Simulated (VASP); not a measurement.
# ScAl3: molecular dynamics, part 3 of 3

Aim: follow ScAl3 in time and read averages from the run. The start is a computed cell from the Materials Project.

VASP 6.6.1; PBE; plane waves and PAW (Sc_sv, Al).

So far. Step 2 (Relax the host): The run ended after 2 ionic steps, 0.002 eV below its first step, once forces and stress met EDIFFG = -0.02.

### Step 3. Molecular dynamics (continued)

From OUTCAR (step 3):

```text
 Found      4 irreducible k-points:

   k-points           NKPTS =      4   k-points in BZ     NKDIM =      4   number of bands    NBANDS=    104

   dimension x,y,z NGX =    30 NGY =   30 NGZ =   30
   dimension x,y,z NGXF=    60 NGYF=   60 NGZF=   60

   ENCUT  =  220.0 eV  16.17 Ry    4.02 a.u.   9.93  9.93  9.93*2*pi/ulx,y,z

   NELECT =     160.0000    total number of electrons

 E-fermi :   7.0461

 k-point     1 :       0.2500    0.2500    0.2500
  band No.  band energies     occupation
    ...
     77       6.5366      1.99957
     78       6.7251      1.99030
     79       6.8583      1.91489
     80       6.9255      1.76135
     81       7.1098      0.51610
     82       7.5519      0.00045
     83       7.7046      0.00004
     84       7.8428      0.00000
     85       8.0537      0.00000
     86       8.1379      0.00000
    ...

 k-point     2 :      -0.2500    0.2500    0.2500
  band No.  band energies     occupation
    ...
     77       6.6219      1.99824
     78       6.7351      1.98856
     79       6.8324      1.94378
     80       6.9854      1.46456
     81       7.1058      0.54155
     82       7.5363      0.00059
     83       7.7421      0.00002
     84       7.7770      0.00001
     85       8.0400      0.00000
     86       8.0940      0.00000
    ...

  Total        3.6882572      4.4926349      3.9900376     -0.3688505      0.8817329     -0.5734229
  in kB       10.6897039     13.0210379     11.5643563     -1.0690422      2.5555331     -1.6619559
  external PRESSURE =      11.7583661 kB  Pullay stress =       0.0000000 kB

  energy-cutoff  :      220.00
  volume of cell :      552.80
      direct lattice vectors                 reciprocal lattice vectors
     8.207080646  0.000000000  0.000000000     0.121846006  0.000000000  0.000000000
     0.000000000  8.207080646  0.000000000     0.000000000  0.121846006  0.000000000
     0.000000000  0.000000000  8.207080646     0.000000000  0.000000000  0.121846006

 POSITION                                       TOTAL-FORCE (eV/Angst)
 -----------------------------------------------------------------------------------
      8.12409      8.16325      8.16751         0.844250      0.314742      0.086090
      0.08411      0.08239      4.05337        -0.685580     -0.177810      0.790311
      0.04281      4.02726      8.14804        -0.470476      0.898471      0.478848
      0.03198      4.05402      4.10821        -0.231564      0.873934      0.590480
      4.09263      8.19531      0.05888        -0.043585     -0.255217     -0.419407
      4.05204      8.19965      4.19343         0.390661      0.483164     -1.632014
      4.15556      4.15492      0.00798        -0.653383     -0.552936     -0.222289
      4.06837      4.18385      4.19483         0.425814     -1.234256     -1.433874
      2.05606      2.08288      0.05001        -0.074039     -0.242278     -0.629229
      1.94319      2.14363      4.02801         1.125102     -0.563108      0.307543
      2.07767      6.25365      0.03299        -0.380628     -0.648125      0.042258
      2.04065      6.17439      4.03761         0.129988     -0.087655      0.208269
      6.14381      1.99219      0.07583         0.070269      0.345565     -0.074842
      6.20903      2.22436      4.05364        -0.685453     -1.027544      0.308183
      5.98521      6.20786      8.14491         1.171719     -0.555378     -0.114077
      6.18282      6.22691      4.12984        -0.063188     -0.341865     -0.093581
      0.01835      2.11025      2.07213        -0.261214     -0.237336     -0.452556
      0.01915      2.01251      6.19088        -0.118418     -0.091368     -0.307179
      0.00506      6.20956      2.33512         0.157708     -0.372266     -1.730527
      8.11534      6.14041      6.23466         0.414006     -0.181392     -0.457209
      3.99671      2.08626      1.96764         0.761442     -0.028394      0.926264
      4.10488      1.88659      6.37538        -0.029996      1.017840     -1.188346
      4.17160      6.10016      1.97189        -0.372625      0.397621      0.769685
      4.12333      6.09435      6.00862        -0.180246      0.421207      1.208338
      1.99968      0.17964      1.98113         0.292323     -0.867279      0.357771
      2.14844      8.04594      6.14409        -0.904509      0.608908      0.298374
      2.08774      4.06613      1.95307        -0.130636      0.459694      0.449367
      2.06553      3.98360      6.01122        -0.095944      0.499055      1.117493
      6.22984      8.03680      1.88002        -0.540254      0.748955      1.328317
      6.15733      8.13746      6.01739         0.115203      0.539967      0.647979
      6.28092      4.16873      2.15074        -0.676465      0.028769     -0.616892
      6.06497      4.08570      6.25795         0.688916     -0.177993     -0.555991
 -----------------------------------------------------------------------------------
    total drift:                               -0.010802     -0.004310     -0.012443

  FREE ENERGIE OF THE ION-ELECTRON SYSTEM (eV)
  ---------------------------------------------------
  free  energy   TOTEN  =      -151.9561766531 eV

  energy  without entropy=     -151.8133631100  energy(sigma->0) =     -151.88476988

[... 5 further parts left out ...]
```

The trajectory, sampled:

```csv
time (fs),T (K),potential (meV/atom)
2.0,700,0.0
22.0,225,60.1
42.0,224,61.4
62.0,512,33.2
82.0,392,54.9
102.0,464,50.7
122.0,454,57.3
142.0,455,62.7
160.0,474,66.4
180.0,516,68.4
200.0,693,54.9
220.0,635,70.1
240.0,461,97.9
260.0,474,102.2
280.0,938,54.0
300.0,847,72.7
```

Mean square displacement at the end: Sc 0.0097 Å², Al 0.026 Å².

Positions (Å) and forces (eV/Å) at 300.0 fs:

```xyz
32
Lattice="8.207 0.000 0.000 0.000 8.207 0.000 0.000 0.000 8.207" Properties=species:S:1:pos:R:3:forces:R:3 pbc="T T T"
Sc    8.124    8.163    8.168    0.844    0.315    0.086
Sc    0.084    0.082    4.053   -0.686   -0.178    0.790
Sc    0.043    4.027    8.148   -0.470    0.898    0.479
Sc    0.032    4.054    4.108   -0.232    0.874    0.590
Sc    4.093    8.195    0.059   -0.044   -0.255   -0.419
Sc    4.052    8.200    4.193    0.391    0.483   -1.632
Sc    4.156    4.155    0.008   -0.653   -0.553   -0.222
Sc    4.068    4.184    4.195    0.426   -1.234   -1.434
Al    2.056    2.083    0.050   -0.074   -0.242   -0.629
Al    1.943    2.144    4.028    1.125   -0.563    0.308
Al    2.078    6.254    0.033   -0.381   -0.648    0.042
Al    2.041    6.174    4.038    0.130   -0.088    0.208
Al    6.144    1.992    0.076    0.070    0.346   -0.075
Al    6.209    2.224    4.054   -0.685   -1.028    0.308
Al    5.985    6.208    8.145    1.172   -0.555   -0.114
Al    6.183    6.227    4.130   -0.063   -0.342   -0.094
Al    0.018    2.110    2.072   -0.261   -0.237   -0.453
Al    0.019    2.013    6.191   -0.118   -0.091   -0.307
Al    0.005    6.210    2.335    0.158   -0.372   -1.731
Al    8.115    6.140    6.235    0.414   -0.181   -0.457
Al    3.997    2.086    1.968    0.761   -0.028    0.926
Al    4.105    1.887    6.375   -0.030    1.018   -1.188
Al    4.172    6.100    1.972   -0.373    0.398    0.770
Al    4.123    6.094    6.009   -0.180    0.421    1.208
Al    2.000    0.180    1.981    0.292   -0.867    0.358
Al    2.148    8.046    6.144   -0.905    0.609    0.298
Al    2.088    4.066    1.953   -0.131    0.460    0.449
Al    2.066    3.984    6.011   -0.096    0.499    1.117
Al    6.230    8.037    1.880   -0.540    0.749    1.328
Al    6.157    8.137    6.017    0.115    0.540    0.648
Al    6.281    4.169    2.151   -0.676    0.029   -0.617
Al    6.065    4.086    6.258    0.689   -0.178   -0.556
```

This step gave:

* electronic cycles: 664
* electrons: 160
* mean temperature over the second half: 623.1 K
* mean potential energy over the second half: -4.749 eV/atom

Second half of the stage. The pair distribution g(r) by r; read off at these points:

```csv
r (Å),Al-Al,Al-Sc,Sc-Sc
0.04,0,0,0
0.21,0,0,0
0.47,0,0,0
0.64,0,0,0
0.90,0,0,0
1.07,0,0,0
1.24,0,0,0
1.50,0,0,0
1.67,0,0,0
1.84,0,0,0
2.10,0,0,0
2.27,0,0,0
2.53,0.044,0,0
2.70,1.73,1.89,0
2.87,5.61,9.11,0
3.13,1.09,1.39,0
3.30,0.082,0.136,0
3.47,0.039,0,0
3.73,0.027,0,0.243
3.90,0.555,0,1.39
4.07,2.05,0,6.62
4.16,1.92,0,6.11
4.33,0.405,0,0.856
4.50,0.042,0,0.125
4.76,0.626,0.553,0
4.93,2.76,4.45,0
5.01,3.29,5.80,0
5.10,2.68,4.57,0
5.36,0.242,0.184,0
5.53,0.334,0,0.221
5.79,1.79,0,6.47
5.96,1.04,0,3.12
```

Beyond half the shortest lattice vector, 4.1 Å, g(r) counts periodic images.

From every step, with the plain mean of all displacements taken off; figures from the saved frames alone differ a little. The mean square displacement by time:

```csv
time (fs),Sc (Å²),Al (Å²)
10,0.0028,0.0062
20,0.0088,0.019
30,0.0132,0.0272
40,0.0142,0.025
50,0.0137,0.0172
60,0.0136,0.0119
70,0.0127,0.0123
80,0.0098,0.016
90,0.0066,0.0191
100,0.0064,0.02
110,0.0109,0.0195
120,0.0179,0.0191
130,0.0228,0.0197
140,0.0228,0.0219
150,0.0192,0.025
160,0.0151,0.0274
170,0.0119,0.0273
180,0.0092,0.0243
190,0.0081,0.0205
200,0.0102,0.0194
210,0.0156,0.0224
220,0.0223,0.0291
230,0.0278,0.0378
240,0.0302,0.0452
250,0.0285,0.0467
260,0.0224,0.0398
270,0.0138,0.0279
280,0.007,0.0191
290,0.0059,0.0194
```

### Step 4. Results

| Quantity | Value |
| --- | --- |
| stage 1 (nhc, 700 to 700 K) | mean temperature over the second half 623 K |

What this shows: Over the second half of the last stage the temperature averages 623 K, against a target of 700 K at its end. The stage lasts 298 fs, and over its second half the mean square displacements average 0.016 Å² for Sc and 0.029 Å² for Al. In the last stage all atoms vibrate about fixed places. The run is short and the cell small, so averages carry sampling noise and a crystal can overheat past its melting point. The mean temperature lies 11 % under its target: the short run had not settled, so its averages are not those of equilibrium. Pair distances beyond half the cell's width count periodic images.

Measured cost of the runs behind these results (VASP, PBE, ScAl3), all on 4 MPI ranks of AMD EPYC 9R45 (Zen 5), shared host:

| run | atoms | k-mesh | cutoff | wall time |
| --- | --- | --- | --- | --- |
| cell relaxation | 4 | 6×6×6 | 350 eV | 4.4 s |
| dynamics of 150 steps | 32 | 2×2×2 | 220 eV | 6.8 min |

[Lines on the potential files, build, host, timing and source positions are cut from VASP's logs without a mark.]

[Logs are printed without paths, hosts, clocks, repeated set-up lines and the standing remarks that a program may print on its own settings, such as how far it seeks lower states.]

[Hosts, paths, dates, database ids (printed as entryN), source tags and the programs' standing remarks are cut or masked in the printed files.]

[Runs that stopped without an error message from VASP are left out.]
